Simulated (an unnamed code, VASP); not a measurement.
# CsSnI3 in two plane-wave programs

Wanted: the spread between two codes on one cell, functional and k mesh. The cell is taken from a series of runs on this material, whose earlier steps may have relaxed, scaled, displaced or heated it; both programs get it as it stands.

Main program and level: unnamed code; plane waves, with VASP 6.6.1 beside it; PBE.

### 1. Set-up

Symmetry: Pm-3m, No. 221, cubic system. Conventional cell: a = 6.267 Å, b = 6.267 Å, c = 6.267 Å, α = 90.00°, β = 90.00°, γ = 90.00°. Nearest to Cs lie 12 I at 4.43 Å. I has 2 Sn at 3.13 Å and 4 Cs at 4.43 Å nearest. Nearest to Sn lie 6 I at 3.13 Å. Farther neighbours and most contacts between anions are not listed.

As a file:

```xyz
5
Lattice="6.2671 0.0000 0.0000 0.0000 6.2671 0.0000 0.0000 0.0000 6.2671" Properties=species:S:1:pos:R:3 pbc="T T T"
Cs    0.0000    0.0000    0.0000
I     3.1336    3.1336    0.0000
I     3.1336    0.0000    3.1336
I     0.0000    3.1336    3.1336
Sn    3.1336    3.1336    3.1336
```

### 2. VASP: single point, PBE

A single point takes one fixed geometry, so differences don't come from the geometry; what else differs is listed under the comparison.

Lines of VASP's logs that name or quote its potential files are left out.

Contents of INCAR:

```
  PREC = Accurate
  ENCUT = 520
  EDIFF = 1E-7
  ISMEAR = 0
  SIGMA = 0.01
  LREAL = False
  LASPH = True
  NELM = 60
  ALGO = Normal
  ISIF = 2
  LWAVE = False
  LCHARG = False
  GGA = PE
  NBANDS = 30
```

Contents of POSCAR:

```
CsSnI3
1.0
    6.2671465704      0.0000000000      0.0000000000
    0.0000000000      6.2671465704      0.0000000000
    0.0000000000      0.0000000000      6.2671465704
Cs I Sn
1 3 1
Direct
    0.0000000000      0.0000000000      0.0000000000
    0.5000000000      0.5000000000      0.0000000000
    0.5000000000      0.0000000000      0.5000000000
    0.0000000000      0.5000000000      0.5000000000
    0.5000000000      0.5000000000      0.5000000000
```

Contents of KPOINTS:

```
Automatic mesh
0
Gamma
  4 4 4
```

The projector-augmented-wave data sets are Cs_sv, I and Sn_d (PBE family, release 64).

On the command line:

```sh
$ mpirun -np 1 vasp_std > vasp.out
```

Numbers of over 12 decimals in the logs are rounded to 6 here.

What it wrote:

```text
[banner, memory and clock lines left out]
POSCAR found type information on POSCAR CsI Sn
 POSCAR found :  3 types and       5 ions
 LDA part: xc-table for (Slater+PW92), standard interpolation
 POSCAR, INCAR and KPOINTS ok, starting setup
 FFT: planning ... GRIDC
 FFT: planning ... GRID_SOFT
 FFT: planning ... GRID
 WAVECAR not read
 entering main loop
N       E                     dE             d eps       ncg     rms          rms(c)
DAV:   1     0.344992822768E+03    0.34499E+03   -0.17945E+04   600   0.134E+03
DAV:   2     0.308948855555E+02   -0.31410E+03   -0.30155E+03   704   0.273E+02
DAV:   3    -0.124001084144E+02   -0.43295E+02   -0.42937E+02   708   0.114E+02
DAV:   4    -0.142209494973E+02   -0.18208E+01   -0.18161E+01   752   0.268E+01
DAV:   5    -0.142789664216E+02   -0.58017E-01   -0.58009E-01   906   0.469E+00    0.400E+00
DAV:   6    -0.139932535720E+02    0.28571E+00   -0.41248E-01   768   0.331E+00    0.260E+00
DAV:   7    -0.139660239283E+02    0.27230E-01   -0.31398E-01   762   0.218E+00    0.104E+00
DAV:   8    -0.139712116577E+02   -0.51877E-02   -0.47040E-02   724   0.139E+00    0.305E-01
DAV:   9    -0.139706535944E+02    0.55806E-03   -0.45717E-03   778   0.499E-01    0.136E-01
DAV:  10    -0.139709111718E+02   -0.25758E-03   -0.76069E-04   698   0.129E-01    0.510E-02
DAV:  11    -0.139709593074E+02   -0.48136E-04   -0.29687E-04   776   0.113E-01    0.370E-02
DAV:  12    -0.139709607517E+02   -0.14443E-05   -0.32554E-05   772   0.309E-02    0.285E-02
DAV:  13    -0.139709584498E+02    0.23019E-05   -0.23793E-06   762   0.111E-02    0.135E-02
DAV:  14    -0.139709569818E+02    0.14680E-05   -0.45190E-06   782   0.140E-02    0.619E-04
DAV:  15    -0.139709570056E+02   -0.23799E-07   -0.41994E-07   682   0.251E-03
   1 F= -.13970957E+02 E0= -.13970957E+02  d E =-.630867E-13
```

Parts of OUTCAR (step 2):

```text
 ion  position               nearest neighbor table
   1  0.000  0.000  0.000-
   2  0.500  0.500  0.000-   5 3.13   5 3.13
   3  0.500  0.000  0.500-   5 3.13   5 3.13
   4  0.000  0.500  0.500-   5 3.13   5 3.13
   5  0.500  0.500  0.500-   2 3.13   3 3.13   4 3.13   2 3.13   3 3.13   4 3.13

----------------------------------------------------------------------------------------

  volume of cell :     246.1555

  direct lattice vectors                    reciprocal lattice vectors
     6.267146570  0.000000000  0.000000000     0.159562249  0.000000000  0.000000000
     0.000000000  6.267146570  0.000000000     0.000000000  0.159562249  0.000000000
     0.000000000  0.000000000  6.267146570     0.000000000  0.000000000  0.159562249

 Following reciprocal coordinates:
            Coordinates               Weight
  0.000000  0.000000  0.000000      1.000000
  0.250000  0.000000  0.000000      6.000000
  0.500000  0.000000  0.000000      3.000000
  0.250000  0.250000  0.000000     12.000000
  0.500000  0.250000  0.000000     12.000000
  0.500000  0.500000  0.000000      3.000000
  0.250000  0.250000  0.250000      8.000000
  0.500000  0.250000  0.250000     12.000000
  0.500000  0.500000  0.250000      6.000000
  0.500000  0.500000  0.500000      1.000000
   k-points           NKPTS =     10   k-points in BZ     NKDIM =     10   number of bands    NBANDS=     30
   number of dos      NEDOS =    301   number of ions     NIONS =      5
   total plane-waves  NPLWV = 110592
   dimension x,y,z NGX =    48 NGY =   48 NGZ =   48
   dimension x,y,z NGXF=    96 NGYF=   96 NGZF=   96
   ions per type =               1   3   1
   NGX,Y,Z   is equivalent  to a cutoff of  12.73, 12.73, 12.73 a.u.
   NGXF,Y,Z  is equivalent  to a cutoff of  25.47, 25.47, 25.47 a.u.
 SYSTEM =  unknown system
[...]
1     -19.6643      2.00000
      2     -19.5158      2.00000
      3     -19.5152      2.00000
      4     -19.5002      2.00000
      5     -19.5001      2.00000
      6     -19.5001      2.00000
      7     -10.3533      2.00000
      8      -9.9395      2.00000
      9      -9.8789      2.00000
     10      -6.4487      2.00000
     11      -6.4447      2.00000
     12      -6.4401      2.00000
     13      -4.5458      2.00000
     14      -1.8105      2.00000
     15      -1.1849      2.00000
     16      -0.7668      2.00000
     17      -0.0601      2.00000
     18       0.2268      2.00000
     19       0.3269      2.00000
     20       0.3833      2.00000
     21       0.5799      2.00000
     22       0.6489      2.00000
     23       5.2062      0.00000
     24       5.3710      0.00000
     25       5.8492      0.00000
     26       6.4291      0.00000
     27       6.5496      0.00000
     28       6.5581      0.00000
     29       6.8785      0.00000
     30       7.1082      0.00000

 k-point     5 :       0.5000    0.2500    0.0000
  band No.  band energies     occupation
      1     -19.6641      2.00000
      2     -19.5157      2.00000
      3     -19.5146      2.00000
      4     -19.5002      2.00000
      5     -19.5002      2.00000
      6     -19.5001      2.00000
      7     -10.2394      2.00000
      8     -10.0399      2.00000
      9      -9.8942      2.00000
     10      -6.4466      2.00000
     11      -6.4421      2.00000
     12      -6.4421      2.00000
     13      -4.8307      2.00000
     14      -1.7422      2.00000
     15      -0.9474      2.00000
     16      -0.5253      2.00000
     17      -0.0016      2.00000
     18       0.1189      2.00000
     19       0.2537      2.00000
     20       0.3549      2.00000
     21       0.6732      2.00000
     22       1.2224      2.00000
     23       3.5726      0.00000
     24       5.1896      0.00000
     25       6.5790      0.00000
     26       6.6332      0.00000
     27       6.8383      0.00000
     28       7.0220      0.00000
     29       7.1943      0.00000
     30       7.6149      0.00000

 k-point     6 :       0.5000    0.5000    0.0000
  band No.  band energies     occupation
      1     -19.6640      2.00000
      2     -19.5155      2.00000
      3     -19.5142      2.00000
      4     -19.5003      2.00000
      5     -19.5002      2.00000
      6     -19.5002      2.00000
      7     -10.0859      2.00000
      8     -10.0403      2.00000
      9     -10.0403      2.00000
     10      -6.4488      2.00000
     11      -6.4488      2.00000
     12      -6.4398      2.00000
     13      -5.1132      2.00000
     14      -1.6609      2.00000
     15      -0.6809      2.00000
     16       0.0136      2.00000
     17       0.0136      2.00000
     18       0.0886      2.00000
     19       0.0886      2.00000
     20       0.1742      2.00000
     21       0.9319      2.00000
     22       1.8072      2.00000
     23       3.3988      0.00000
     24       3.3988      0.00000
     25       6.5161      0.00000
     26       6.8514      0.00000
     27       7.0118      0.00000
     28       7.4913      0.00000
     29       7.8244      0.00000
     30       7.8402      0.00000

 k-point     7 :       0.2500    0.2500    0.2500
  band No.  band energies     occupation
      1     -19.6642      2.00000
      2     -19.5152      2.00000
      3     -19.5152      2.00000
      4     -19.5002      2.00000
      5     -19.5002      2.00000
      6     -19.5002      2.00000
      7     -10.2888      2.00000
      8      -9.9369      2.00000
      9      -9.9369      2.00000
     10      -6.4523      2.00000
     11      -6.4523      2.00000
     12      -6.4374      2.00000
     13      -4.9134      2.00000
     14      -1.1171      2.00000
     15      -1.1171      2.00000
     16      -0.6671      2.00000
     17      -0.1204      2.00000
     18      -0.1204      2.00000
     19       0.4700      2.00000
     20       0.6350      2.00000
     21       0.6350      2.00000
     22       0.6442      2.00000
     23       5.0551      0.00000
     24       5.0551      0.00000
     25       5.3024      0.00000
     26       6.0327      0.00000
     27       6.5721      0.00000
     28       6.5721      0.00000
     29       7.3396      0.00000
     30       7.5470      0.00000

------------------------ aborting loop because EDIFF is reached ----------------------------------------

  FORCE on cell =-STRESS in cart. coord.  units (eV):
  Direction    XX          YY          ZZ          XY          YZ          ZX
  --------------------------------------------------------------------------------------
  augment    53.34744    53.34744    53.34744     0.00000     0.00000    -0.00000
  -------------------------------------------------------------------------------------
  Total        0.4269628      0.4269628      0.4269628      0.0000000     -0.0000000      0.0000000
  in kB        2.7790163      2.7790163      2.7790163      0.0000000     -0.0000000      0.0000000
  external PRESSURE =       2.7790163 kB  Pullay stress =       0.0000000 kB

 VOLUME and BASIS-vectors are now :
 -----------------------------------------------------------------------------
  energy-cutoff  :      520.00
  volume of cell :      246.16
      direct lattice vectors                 reciprocal lattice vectors
     6.267146570  0.000000000  0.000000000     0.159562249  0.000000000  0.000000000
     0.000000000  6.267146570  0.000000000     0.000000000  0.159562249  0.000000000
     0.000000000  0.000000000  6.267146570     0.000000000  0.000000000  0.159562249

 POSITION                                       TOTAL-FORCE (eV/Angst)
 -----------------------------------------------------------------------------------
      0.00000      0.00000      0.00000         0.000000      0.000000      0.000000
      3.13357      3.13357      0.00000         0.000000      0.000000      0.000000
      3.13357      0.00000      3.13357         0.000000      0.000000      0.000000
      0.00000      3.13357      3.13357         0.000000      0.000000      0.000000
      3.13357      3.13357      3.13357         0.000000      0.000000      0.000000
 -----------------------------------------------------------------------------------
    total drift:                                0.000000     -0.000000     -0.000000

  FREE ENERGIE OF THE ION-ELECTRON SYSTEM (eV)
  ---------------------------------------------------
  free  energy   TOTEN  =       -13.9709570056 eV

  energy  without entropy=      -13.9709570056  energy(sigma->0) =      -13.97095701

[... 3 further parts left out ...]
```

The run ends at a pressure of 0.28 GPa.

### 3. The unnamed code: single point, PBE

The unnamed code runs on its default PAW (the set named soft_2) files.

The same cell, functional and mesh now go to the unnamed code, which takes its cutoff from its data sets.

Contents of input.yaml:

```yaml
crystal:
  lattice:
    - [6.2671465704, 0.0, 0.0]
    - [0.0, 6.2671465704, 0.0]
    - [0.0, 0.0, 6.2671465704]
  atoms:
    - { symbol: Cs, position: [0.0, 0.0, 0.0] }
    - { symbol: I, position: [0.5, 0.5, 0.0] }
    - { symbol: I, position: [0.5, 0.0, 0.5] }
    - { symbol: I, position: [0.0, 0.5, 0.5] }
    - { symbol: Sn, position: [0.5, 0.5, 0.5] }
kpoints:
  mp_grid: { grid: [4, 4, 4] }
scf:
  occupations: { method: fixed }
hamiltonian:
  xc: pbe
  pseudopotentials: { kind: paw }
output:
  optics:
    e_range: [0, 20]
    de: 0.05
    sigma: 0.15
    nscf_kmesh: { grid: [4, 4, 4] }
    bands: { spectra_wanted_up_to: 20 }
```

On the command line:

```sh
$ dft run input.yaml --threads 4 --pin off --max-ram 8192MiB --backend cpu --events-out ev --progress --plain --runs-dir out
```

What it wrote:

```text
Engine: dft, x86_64-unknown-linux-gnu
Pseudopotentials: kind: paw
Pseudopotential: Cs, paw, valence charge 9, recommended cutoff 420 eV (normal), Cs.paw
Pseudopotential: I, paw, valence charge 17, recommended cutoff 420 eV (normal), I.paw
Pseudopotential: Sn, paw, valence charge 14, recommended cutoff 420 eV (normal), Sn.paw
Functional definition: PBE
  parameter kappa = 0.804
  parameter beta = 0.066725
  exchange = pbe_x(kappa = kappa, mu = beta*pi^2/3)
  correlation = pbe_c(beta = beta)
Crystal: 5 atoms, lattice volume = 246.156 Å³
Basis set: ecut = 420 eV, 4801 PW (Γ)
Bands: 45, of which v1, the nominal top of the filled ones, is band 37 counted from 1 (36 counted from 0)
Symmetry: 48 space group operations
Space group: Pm-3m (ITA 221), of the structure as read, at distance tolerance 6.3e-5 Å
k-points: 10 of 64
Non-local potential: Cs, projectors of the file, l = 0: 3, l = 1: 2, l = 2: 2, l = 3: 2
Non-local potential: I, projectors of the file, l = 0: 2, l = 1: 2, l = 2: 2, l = 3: 2
Non-local potential: Sn, projectors of the file, l = 0: 2, l = 1: 2, l = 2: 2, l = 3: 2
PAW form: soft (Blöchl's): semilocal exchange-correlation on the pseudo side does not see the compensation charge
PAW one-centre angular grid: Cs, 194 points (default); XC on 64 Gauss nodes
PAW one-centre angular grid: I, 590 points (default); XC on 64 Gauss nodes
PAW one-centre angular grid: Sn, 590 points (default); XC on 64 Gauss nodes
Initial density: superposition of atomic densities (neutral atoms: chi_scale 0, normalization atom), corrected by the library's trained network
Initial wavefunctions: pseudopotential atomic-orbital guess
Functional: x = pbe(κ = 0.804, μ = 0.219515), c = pbe(β = 0.066725)
SCF iter   1: F=—  HF=-34238.424228 eV  |F-HF|=—  |Δ(HF+E_count)|=         —  Δρ=7.61e-4  dr2=1.33e-3  ethr=1.77e-3  ⟨swp⟩=5.3  Hψ=1577  notcnv=0  defer=49
preconditioner: auto → Resta (q_TF=auto, 2.233 Å⁻¹)  ε∞=2.9  [insulator: Δε(μ)=0.439 eV  Ē_g=9.606 eV  n_scr=32 (ndim 8)  ℏωp=13.4 eV  f_vac=0.157  ε∞_Penn≈2.9]
SCF iter   2: F=—  HF=-34238.423418 eV  |F-HF|=—  |Δ(HF+E_count)|=   8.10e-4  Δρ=5.36e-4  dr2=6.62e-4  ethr=1.80e-6  ⟨swp⟩=3.3  Hψ=1114  notcnv=0  defer=58
SCF iter   3: F=—  HF=-34238.423587 eV  |F-HF|=—  |Δ(HF+E_count)|=   1.69e-4  Δρ=2.31e-4  dr2=1.64e-4  ethr=8.95e-7  ⟨swp⟩=3.0  Hψ=820  notcnv=0  defer=58
SCF iter   4: F=—  HF=-34238.423728 eV  |F-HF|=—  |Δ(HF+E_count)|=   1.41e-4  Δρ=8.24e-5  dr2=2.23e-5  ethr=2.21e-7  ⟨swp⟩=2.0  Hψ=595  notcnv=0  defer=58
SCF iter   5: F=—  HF=-34238.423740 eV  |F-HF|=—  |Δ(HF+E_count)|=   1.23e-5  Δρ=3.17e-5  dr2=2.50e-6  ethr=3.01e-8  ⟨swp⟩=2.0  Hψ=567  notcnv=0  defer=56
SCF iter   6: F=—  HF=-34238.423715 eV  |F-HF|=—  |Δ(HF+E_count)|=   2.50e-5  Δρ=1.05e-5  dr2=2.42e-7  ethr=3.37e-9  ⟨swp⟩=2.0  Hψ=640  notcnv=0  defer=48
SCF iter   7: F=—  HF=-34238.423715 eV  |F-HF|=—  |Δ(HF+E_count)|=   1.79e-7  Δρ=4.35e-6  dr2=2.93e-8  ethr=3.27e-10  ⟨swp⟩=2.0  Hψ=798  notcnv=0  defer=48
SCF iter   8: F=—  HF=-34238.423715 eV  |F-HF|=—  |Δ(HF+E_count)|=   2.17e-8  Δρ=4.38e-7  dr2=3.72e-10  ethr=3.96e-11  ⟨swp⟩=2.0  Hψ=798  notcnv=0  defer=48
SCF iter   9: F=-34238.423715 eV  HF=-34238.423715 eV  |F-HF|=7.28e-12  |Δ(HF+E_count)|=  1.09e-10  Δρ=5.12e-8  dr2=7.33e-12  ethr=1.00e-12  ⟨swp⟩=13.9  Hψ=2644  notcnv=0
SCF 1 converged in 9 iterations: F = -34238.423715 eV  dr2 = 7.33e-12
  greatest PAW one-centre occupation: 0.999 electrons in one spin orbital (limit 2), on the I atom at site 1 (counted from 0), in its partial waves of l = 2
NSCF: frozen V_eff on 10 k-points
output.optics: what the bands over the 137 summed would add to eps1, eps2 and the energy-loss function is held between a lower and an upper bound (7 Lanczos steps). eps1, eps2 and their loss function (loss_summed_bands) are given on every row as the summed bands alone make them. Along an axis, on a row where the two bounds hold the loss function to about 1 % of the greater of itself and 0.5 % of |1/eps|, its cell (loss_completed) is given, with the completed eps1 and eps2 that it is formed of (a cell that is left empty reads nan in the table and null in the record). The two bounds hold it so along every axis on all 401 rows up to 20.000 eV. [rest of the remark cut]
SCF converged after 9 iterations
Free energy (F): -34238.423715 eV
Harris-Foulkes:  -34238.423715 eV  (|F-HF|=7.28e-12)
Internal energy: -34238.423715 eV  (E = F + TS)
E sigma→0 (E₀):  -34238.423715 eV
Fermi energy:    4.873948 eV
--- Per-component energies (eV) ---
  E_band       = -1442.568800
  E_kinetic    = 891.869471
  E_local      = -8913.692252  (includes V_loc(G=0)·N_el)
  E_nonlocal   = -275.005678
  E_hartree    = 4540.652958
  E_xc         = -941.267334
  E_vxc        = -607.823879  (∫ρ·V_xc dr)
  E_paw        = -23647.770672  (= ΣΔE_a)
  E_vpaw       = -1619.222420  (= ΣTr[D̂ρ^β])
  E_aug_tail   = -0.000037  (compensation charges beyond the density's cutoff)
  E_ewald      = -5893.210171
  E_smearing   = -0.000000  (= −TS)
  E_closure    = 0.000000  (closes the sum)
  Σ components = -34238.423715   (vs F -34238.423715, Δ=0.00e0)
--- Band table (eV; the first three rows and the last of 10) ---
  k-point 0: bands = [... 33 lower, 2.7226, 2.8660, 2.8660, 2.8660, 7.1897, 8.1727, 8.1727, 8.5090, ... 4 higher]
  k-point 1: bands = [... 33 lower, 2.6458, 2.7975, 2.7975, 2.8598, 7.7437, 7.7869, 8.5017, 8.6405, ... 4 higher]
  k-point 2: bands = [... 33 lower, 2.5735, 2.7558, 2.7558, 3.3956, 6.0540, 8.6849, 8.9198, 9.1785, ... 4 higher]
  k-point 9: bands = [... 33 lower, 3.2891, 3.2891, 3.2891, 4.8739, 5.3091, 5.3091, 5.3091, 8.0251, ... 4 higher]
```

Wall time 40 s (4 threads of AMD EPYC 9R14 (Zen 4), shared host); peak memory 1.9 GiB.

Reading the cycles: dr2 is the Hartree energy of the density residual (eV), the measure of convergence; HF is the Harris–Foulkes estimate of the energy, which meets the free energy F at convergence.

### 4. Differences

Known differences besides the potentials themselves: fixed occupations in the unnamed code, narrow Gaussian smearing in VASP; the data sets hold 74 valence electrons in the unnamed code (on its default PAW (the set named soft_2) files) and 44 in VASP; the cutoff is 420 eV in the unnamed code and 520 eV in VASP. Total energies have different zeros and are not compared.

Compared:

| quantity | unnamed code | VASP | difference |
| --- | --- | --- | --- |
| gap on the k mesh (eV) | 0.435 | 0.430 | +0.005 |

A gap on the mesh is an upper bound, since the band edges may lie between its points.

### 5. What came out

```
difference in gap on the k mesh (single point, PBE) : 0.0054 eV
```

What this shows: The difference in gap on the k mesh is 0.0054 eV (single point, PBE), within the 0.08 eV picked in this series as the mark of a large difference. The data sets hold unlike numbers of valence electrons (74 in the unnamed code and 44 in VASP), so part of the differences may come from the potentials. How closely two codes agree says nothing of how well the functional describes the real material.

[Lines on the potential files, build, host, timing and source positions are cut from VASP's logs without a mark.]

[Logs are printed without paths, hosts, clocks, repeated set-up lines and the standing remarks that a program may print on its own settings, such as how far it seeks lower states.]

[Hosts, paths, dates, database ids (printed as entryN), source tags and the programs' standing remarks are cut or masked in the printed files.]

[VASP runs that did not converge can be left out without a line of their own.]
